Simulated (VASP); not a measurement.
# CaSe (P1) in VASP: single point with PBEsol

Aim: the single point of CaSe with PBEsol.

Everything below comes from runs of VASP 6.6.1. Logs are shortened: lines on timing, memory, paths and dates and some standing lists are left out, and cuts for length are marked.

## (1) The cell of the first run

The typed cell holds 2 atoms: a = 4.180 Å, b = 4.180 Å, c = 4.180 Å, α = 60.00°, β = 60.00°, γ = 60.00°.

## (2) Single point, PBEsol (one atom moved)

File INCAR:

```
SYSTEM = CaSe
ALGO     = Normal         ! electronic algorithm
EDIFF    = 1E-6           ! SCF threshold, eV
ENCUT    = 520            ! plane-wave cutoff, eV
GGA      = PS             ! functional
ISIF     = 2              ! what is computed and relaxed
ISMEAR   = 0              ! smearing method
LASPH    = .TRUE.         ! aspherical terms in the spheres
LCHARG   = .TRUE.         ! write CHGCAR
LELF     = .TRUE.         ! ELF
LREAL    = .FALSE.        ! projectors in reciprocal space
LVHAR    = .TRUE.       
LWAVE    = .FALSE.        ! write WAVECAR
NBANDS   = 15             ! bands
NELM     = 60             ! most SCF steps
PREC     = Accurate       ! precision mode
SIGMA    = 0.02           ! smearing width, eV
```

File KPOINTS:

```
k-points
0
G
  8 8 8
  0 0 0
```

File POSCAR:

```
CaSe
1.0
    0.0000000000      2.9560000000      2.9560000000
    2.9560000000      0.0000000000      2.9560000000
    2.9560000000      2.9560000000      0.0000000000
Ca Se
1 1
Direct
   -0.0859861299     -0.0207730041      0.0175355210
    0.5000000000      0.5000000000      0.5000000000
```

Potentials or basis: VASP PAW PBE potentials, release 64 (Ca_sv, Se).

Command:

```console
cat potpaw_PBE.64/Ca_sv/POTCAR potpaw_PBE.64/Se/POTCAR > POTCAR
mpirun -np 1 vasp_std > vasp.out
```

OUTCAR:

```text
SYSTEM = CaSe
   EDIFF = 1E-6
   ENCUT = 520
   GGA = PS
   ISIF = 2
   ISMEAR = 0
   LASPH = .TRUE.
   LREAL = .FALSE.
   NELM = 60
   PREC = Accurate

 ion  position               nearest neighbor table
   1  0.914  0.979  0.018-   2 2.65   2 2.77   2 2.97
   2  0.500  0.500  0.500-   1 2.65   1 2.77   1 2.97

  LATTYP: Found a face centered cubic cell.
 ALAT       =     5.9120000000

  Lattice vectors:

 A1 = (   0.0000000000,   2.9560000000,   2.9560000000)
 A2 = (   2.9560000000,   0.0000000000,   2.9560000000)
 A3 = (   2.9560000000,   2.9560000000,   0.0000000000)

Analysis of symmetry for initial positions (statically):
=====================================================================
 Subroutine PRICEL returns:
 Original cell was already a primitive cell.

 Routine SETGRP: Setting up the symmetry group for a
 face centered cubic supercell.

 Subroutine GETGRP returns: Found  1 space group operations
 (whereof  1 operations were pure point group operations)
 out of a pool of 48 trial point group operations.

The static configuration has the point symmetry C_1 .

Analysis of symmetry for dynamics (positions and initial velocities):
=====================================================================
 Subroutine PRICEL returns:
 Original cell was already a primitive cell.

 Routine SETGRP: Setting up the symmetry group for a
 face centered cubic supercell.

 Subroutine GETGRP returns: Found  1 space group operations
 (whereof  1 operations were pure point group operations)
 out of a pool of 48 trial point group operations.

The dynamic configuration has the point symmetry C_1 .

 Subroutine INISYM returns: Found  1 space group operations
 (whereof  1 operations are pure point group operations),
 and found     1 'primitive' translations

----------------------------------------------------------------------------------------

                                     Primitive cell

  volume of cell :      51.6587

  direct lattice vectors                    reciprocal lattice vectors
     0.000000000  2.956000000  2.956000000    -0.169147497  0.169147497  0.169147497
     2.956000000  0.000000000  2.956000000     0.169147497 -0.169147497  0.169147497
     2.956000000  2.956000000  0.000000000     0.169147497  0.169147497 -0.169147497

  length of vectors
     4.180415290  4.180415290  4.180415290     0.292972058  0.292972058  0.292972058

  position of ions in fractional coordinates (direct lattice)
     0.914013870  0.979226996  0.017535521
     0.500000000  0.500000000  0.500000000

  ion indices of the primitive-cell ions
   primitive index   ion index
                 1           1
                 2           2

----------------------------------------------------------------------------------------

 KPOINTS: k-points

Automatic generation of k-mesh.
 Grid dimensions read from file:
 generate k-points for:    8    8    8

 Generating k-lattice:

  Cartesian coordinates                     Fractional coordinates (reciprocal lattice)
    -0.021143437  0.021143437  0.021143437     0.125000000  0.000000000  0.000000000
     0.021143437 -0.021143437  0.021143437     0.000000000  0.125000000  0.000000000
     0.021143437  0.021143437 -0.021143437     0.000000000  0.000000000  0.125000000

  Length of vectors
     0.036621507  0.036621507  0.036621507

  Shift w.r.t. Gamma in fractional coordinates (k-lattice)
     0.000000000  0.000000000  0.000000000

 Subroutine IBZKPT returns following result:
 ===========================================

 Found    260 irreducible k-points:

 Following reciprocal coordinates:
            Coordinates               Weight
  0.000000  0.000000  0.000000      1.000000
  0.125000  0.000000  0.000000      2.000000
  0.000000  0.125000  0.000000      2.000000
  0.000000  0.000000  0.125000      2.000000
  0.125000  0.125000  0.125000      2.000000
  0.250000  0.000000  0.000000      2.000000
[... 16 lines left out ...]
  0.125000  0.000000  0.250000      2.000000
  0.125000  0.125000 -0.125000      2.000000
 [... further k-points ...]
   k-points           NKPTS =    260   k-points in BZ     NKDIM =    260   number of bands    NBANDS=     15
   number of dos      NEDOS =    301   number of ions     NIONS =      2
   total plane-waves  NPLWV =  32768
   dimension x,y,z NGX =    32 NGY =   32 NGZ =   32
   dimension x,y,z NGXF=    64 NGYF=   64 NGZF=   64
   ions per type =               1   1
   NGX,Y,Z   is equivalent  to a cutoff of  12.73, 12.73, 12.73 a.u.
   NGXF,Y,Z  is equivalent  to a cutoff of  25.45, 25.45, 25.45 a.u.
 SYSTEM =  CaSe
   PREC   = accura    normal or accurate (medium, high low for compatibility)
   ISTART =      0    job   : 0-new  1-cont  2-samecut
   ICHARG =      2    charge: 1-file 2-atom 10-const
   ISPIN  =      1    spin polarized calculation?
   LNONCOLLINEAR =      F non collinear calculations
   LSORBIT =      F    spin-orbit coupling
   LASPH  =      T    aspherical Exc in radial PAW
   ENCUT  =  520.0 eV  38.22 Ry    6.18 a.u.   7.77  7.77  7.77*2*pi/ulx,y,z
   NELM   =     60;   NELMIN=  2; NELMDL= -5     # of ELM steps
   EDIFF  = 0.1E-05   stopping-criterion for ELM
   LREAL  =      F    real-space projection
   EDIFFG = 0.1E-04   stopping-criterion for IOM
   NSW    =      0    number of steps for IOM
   IBRION =     -1    ionic relax: 0-MD 1-quasi-New 2-CG
   NFREE  =      0    steps in history (QN), initial steepest desc. (CG)
   ISIF   =      2    stress and relaxation
   ISYM   =      2    0-nonsym 1-usesym 2-fastsym
   POTIM  = 0.5000    time-step for ionic-motion
   TEBEG  =    0.0;   TEEND  =   0.0 temperature during run
   PSTRESS=    0.0 pullay stress
   NELECT =      16.0000    total number of electrons
   NUPDOWN=      -1.0000    fix difference up-down
   EMIN   =  10.00;   EMAX   =-10.00  energy-range for DOS
   EFERMI =   0.00;   METHOD = LEGACY
   ISMEAR =     0;   SIGMA  =   0.02  broadening in eV -4-tet -1-fermi 0-gaus
   EFERMI_NEDOS =   21; number of points for ismear=-14 and -15
   IALGO  =     38    algorithm
   IMIX   =      4    mixing-type and parameters
     AMIX     =   0.40;   BMIX     =  1.00
     AMIX_MAG =   1.60;   BMIX_MAG =  1.00
  volume/ion in A,a.u.               =      25.83       174.30
  Fermi-wavevector in a.u.,A,eV,Ry     =   1.107645  2.093145 16.692666  1.226876
  Thomas-Fermi vector in A             =   2.244161
   LORBIT       =      0    0 simple, 1 ext, 2 COOP (PROOUT), +10 PAW based schemes
   GGA     = PS    functional components
   LHFCALC =     F    Hartree Fock is set to
   AEXX    =    0.0000 exact exchange contribution
   IVDW    =     0    specifies the selected vdW correction
   LEPSILON=     F    determine dielectric tensor
   LRPA    =     F    only Hartree local field effects (RPA)
 non-spin polarized calculation
 Gauss-broadening in eV      SIGMA  =   0.02
  energy-cutoff  :      520.00
  volume of cell :       51.66
 maximum number of plane-waves:      1411
   NGX = 15   NGY = 15   NGZ = 15

 number of electron      15.9999999 magnetization

 Free energy of the ion-electron system (eV)
  ---------------------------------------------------
  ext. energy  EPLUGINS =         0.00000000
  ---------------------------------------------------
  free energy    TOTEN  =        -9.84240475 eV

  energy without entropy =       -9.84240475  energy(sigma->0) =       -9.84240475

 E-fermi :   2.3047     XC(G=0):  -9.3053

 val. band max:        2.1323832631   @ k =   0.0000   0.0000   0.0000
 cond. band min:       4.4310713752   @ k =   0.5000   0.5000   0.0000
 fundamental gap:      2.2986881121
 Fermi energy:         2.3047320293

 k-point     1 :       0.0000    0.0000    0.0000
  band No.  band energies     occupation
      1     -37.0987      2.00000
      2     -18.2129      2.00000
      3     -18.1897      2.00000
      4     -18.1800      2.00000
      5      -9.4959      2.00000
      6       2.0591      2.00000
      7       2.0986      2.00000
      8       2.1324      2.00000
      9       5.4834      0.00000
     10       5.9935      0.00000
     11       6.3091      0.00000
     12       6.4504      0.00000
     13       6.8596      0.00000
     14       7.1613      0.00000
     15      11.5087      0.00000

 k-point     2 :       0.1250    0.0000    0.0000
  band No.  band energies     occupation
      1     -37.0976      2.00000
      2     -18.2251      2.00000
      3     -18.1943      2.00000
      4     -18.1842      2.00000
      5      -9.4040      2.00000
      6       1.3751      2.00000
      7       1.8813      2.00000
      8       1.9883      2.00000
      9       5.8384      0.00000
     10       6.1615      0.00000
     11       6.3674      0.00000
     12       6.7199      0.00000
     13       7.4165      0.00000
     14       7.6241      0.00000
     15      11.7563      0.00000

 k-point     3 :       0.0000    0.1250    0.0000
  band No.  band energies     occupation
      1     -37.0976      2.00000
      2     -18.2239      2.00000
      3     -18.1978      2.00000
      4     -18.1838      2.00000
      5      -9.4015      2.00000
      6       1.3251      2.00000
      7       1.9395      2.00000
      8       2.0576      2.00000
      9       5.8296      0.00000
     10       6.0974      0.00000
     11       6.2665      0.00000
     12       6.6241      0.00000
     13       7.3947      0.00000
     14       7.8178      0.00000
     15      11.8567      0.00000
[... 343 lines left out ...]
 k-point    23 :       0.1250    0.0000    0.2500
  band No.  band energies     occupation
      1     -37.0950      2.00000
      2     -18.2503      2.00000
      3     -18.2135      2.00000
      4     -18.1902      2.00000
      5      -9.2004      2.00000
      6       0.4207      2.00000
      7       1.5798      2.00000
      8       1.7821      2.00000
      9       5.6299      0.00000
     10       6.4234      0.00000
     11       6.7677      0.00000
     12       7.5093      0.00000
     13       7.8516      0.00000
     14       9.2222      0.00000
     15      12.0436      0.00000

 k-point    24 :       0.1250    0.1250   -0.1250
  band No.  band energies     occupation
      1     -37.0950      2.00000
      2     -18.2604      2.00000
      3     -18.2035      2.00000
      4     -18.1917      2.00000
      5      -9.1966      2.00000
      6       0.4244      2.00000
      7       1.6108      2.00000
      8       1.7485      2.00000
      9       5.6288      0.00000
     10       6.4618      0.00000
     11       6.7802      0.00000
     12       7.4908      0.00000
     13       7.7885      0.00000
     14       9.2580      0.00000
     15      12.1013      0.00000

 [... further k-points ...]
[... 5 lines left out ...]
  --------------------------------------------------------------------------------------
  -------------------------------------------------------------------------------------
  Total       -0.4662366      0.3587163      1.6820252     -0.0083687     -0.3635657     -0.0156369
  in kB      -14.4601796     11.1254723     52.1674718     -0.2595514    -11.2758745     -0.4849723
  external PRESSURE =      16.2775881 kB  Pullay stress =       0.0000000 kB

 VOLUME and BASIS-vectors are now :
 -----------------------------------------------------------------------------
  energy-cutoff  :      520.00
  volume of cell :       51.66
      direct lattice vectors                 reciprocal lattice vectors
     0.000000000  2.956000000  2.956000000    -0.169147497  0.169147497  0.169147497
     2.956000000  0.000000000  2.956000000     0.169147497 -0.169147497  0.169147497
     2.956000000  2.956000000  0.000000000     0.169147497  0.169147497 -0.169147497

 POSITION                                       TOTAL-FORCE (eV/Angst)
 -----------------------------------------------------------------------------------
      2.94643      2.75366      5.59642         0.021692      0.577592      1.203155
      2.95600      2.95600      2.95600        -0.021692     -0.577592     -1.203155
 -----------------------------------------------------------------------------------
    total drift:                                0.000039     -0.000046     -0.000230

  FREE ENERGIE OF THE ION-ELECTRON SYSTEM (eV)
  ---------------------------------------------------
  free  energy   TOTEN  =        -9.8424047480 eV

  energy  without entropy=       -9.8424047480  energy(sigma->0) =       -9.84240475
```

It took 4 min on 1 thread of AMD EPYC 7R13, shared host; peak memory 0.31 GiB.

Results:

| Property | Result |
| --- | --- |
| Free energy | -9.8424 eV |
| Pressure | 1.6 GPa |
| Largest force | 1.335 eV/Å |
| Band gap on the k mesh | 2.30 eV (least direct gap 3.05 eV) |

Forces in eV/Å, atoms in the order of the input:
```
Ca   0.022  0.578  1.203
Se  -0.022 -0.578 -1.203
```

Levels at points of the mesh, in eV from the valence-band top:
| k point | band 4 | band 5 | band 6 | band 7 | band 8 | band 9 | band 10 | band 11 | band 12 | band 13 |
| --- | --- | --- | --- | --- | --- | --- | --- | --- | --- | --- |
| (0.00, 0.00, 0.00) | -20.31 | -11.63 | -0.07 | -0.03 | 0.00 | 3.35 | 3.86 | 4.18 | 4.32 | 4.73 |
| (0.50, 0.00, 0.00) | -20.33 | -10.94 | -3.11 | -1.07 | -0.97 | 4.44 | 5.57 | 5.73 | 5.79 | 7.44 |
| (0.00, 0.50, 0.00) | -20.33 | -10.93 | -3.10 | -0.97 | -0.83 | 4.21 | 5.31 | 5.71 | 5.78 | 7.14 |
| (0.00, 0.00, 0.50) | -20.33 | -10.93 | -3.10 | -0.96 | -0.83 | 4.20 | 5.31 | 5.70 | 5.79 | 7.11 |
| (0.50, 0.50, 0.50) | -20.33 | -10.94 | -3.11 | -1.08 | -0.99 | 4.46 | 5.58 | 5.74 | 5.80 | 7.46 |
| (0.50, 0.50, 0.00) | -20.35 | -11.03 | -2.28 | -0.84 | -0.75 | 2.30 | 5.06 | 5.39 | 5.94 | 6.24 |
| (0.00, 0.50, 0.50) | -20.36 | -11.04 | -2.36 | -0.99 | -0.83 | 2.60 | 5.01 | 5.44 | 6.26 | 6.29 |
| (0.50, 0.00, 0.50) | -20.35 | -11.03 | -2.33 | -0.96 | -0.76 | 2.47 | 5.05 | 5.41 | 6.12 | 6.27 |

Caveat: the cell differs from its parent crystal (one atom moved); the PAW data sets were made with another functional, which shifts forces and pressure a little.
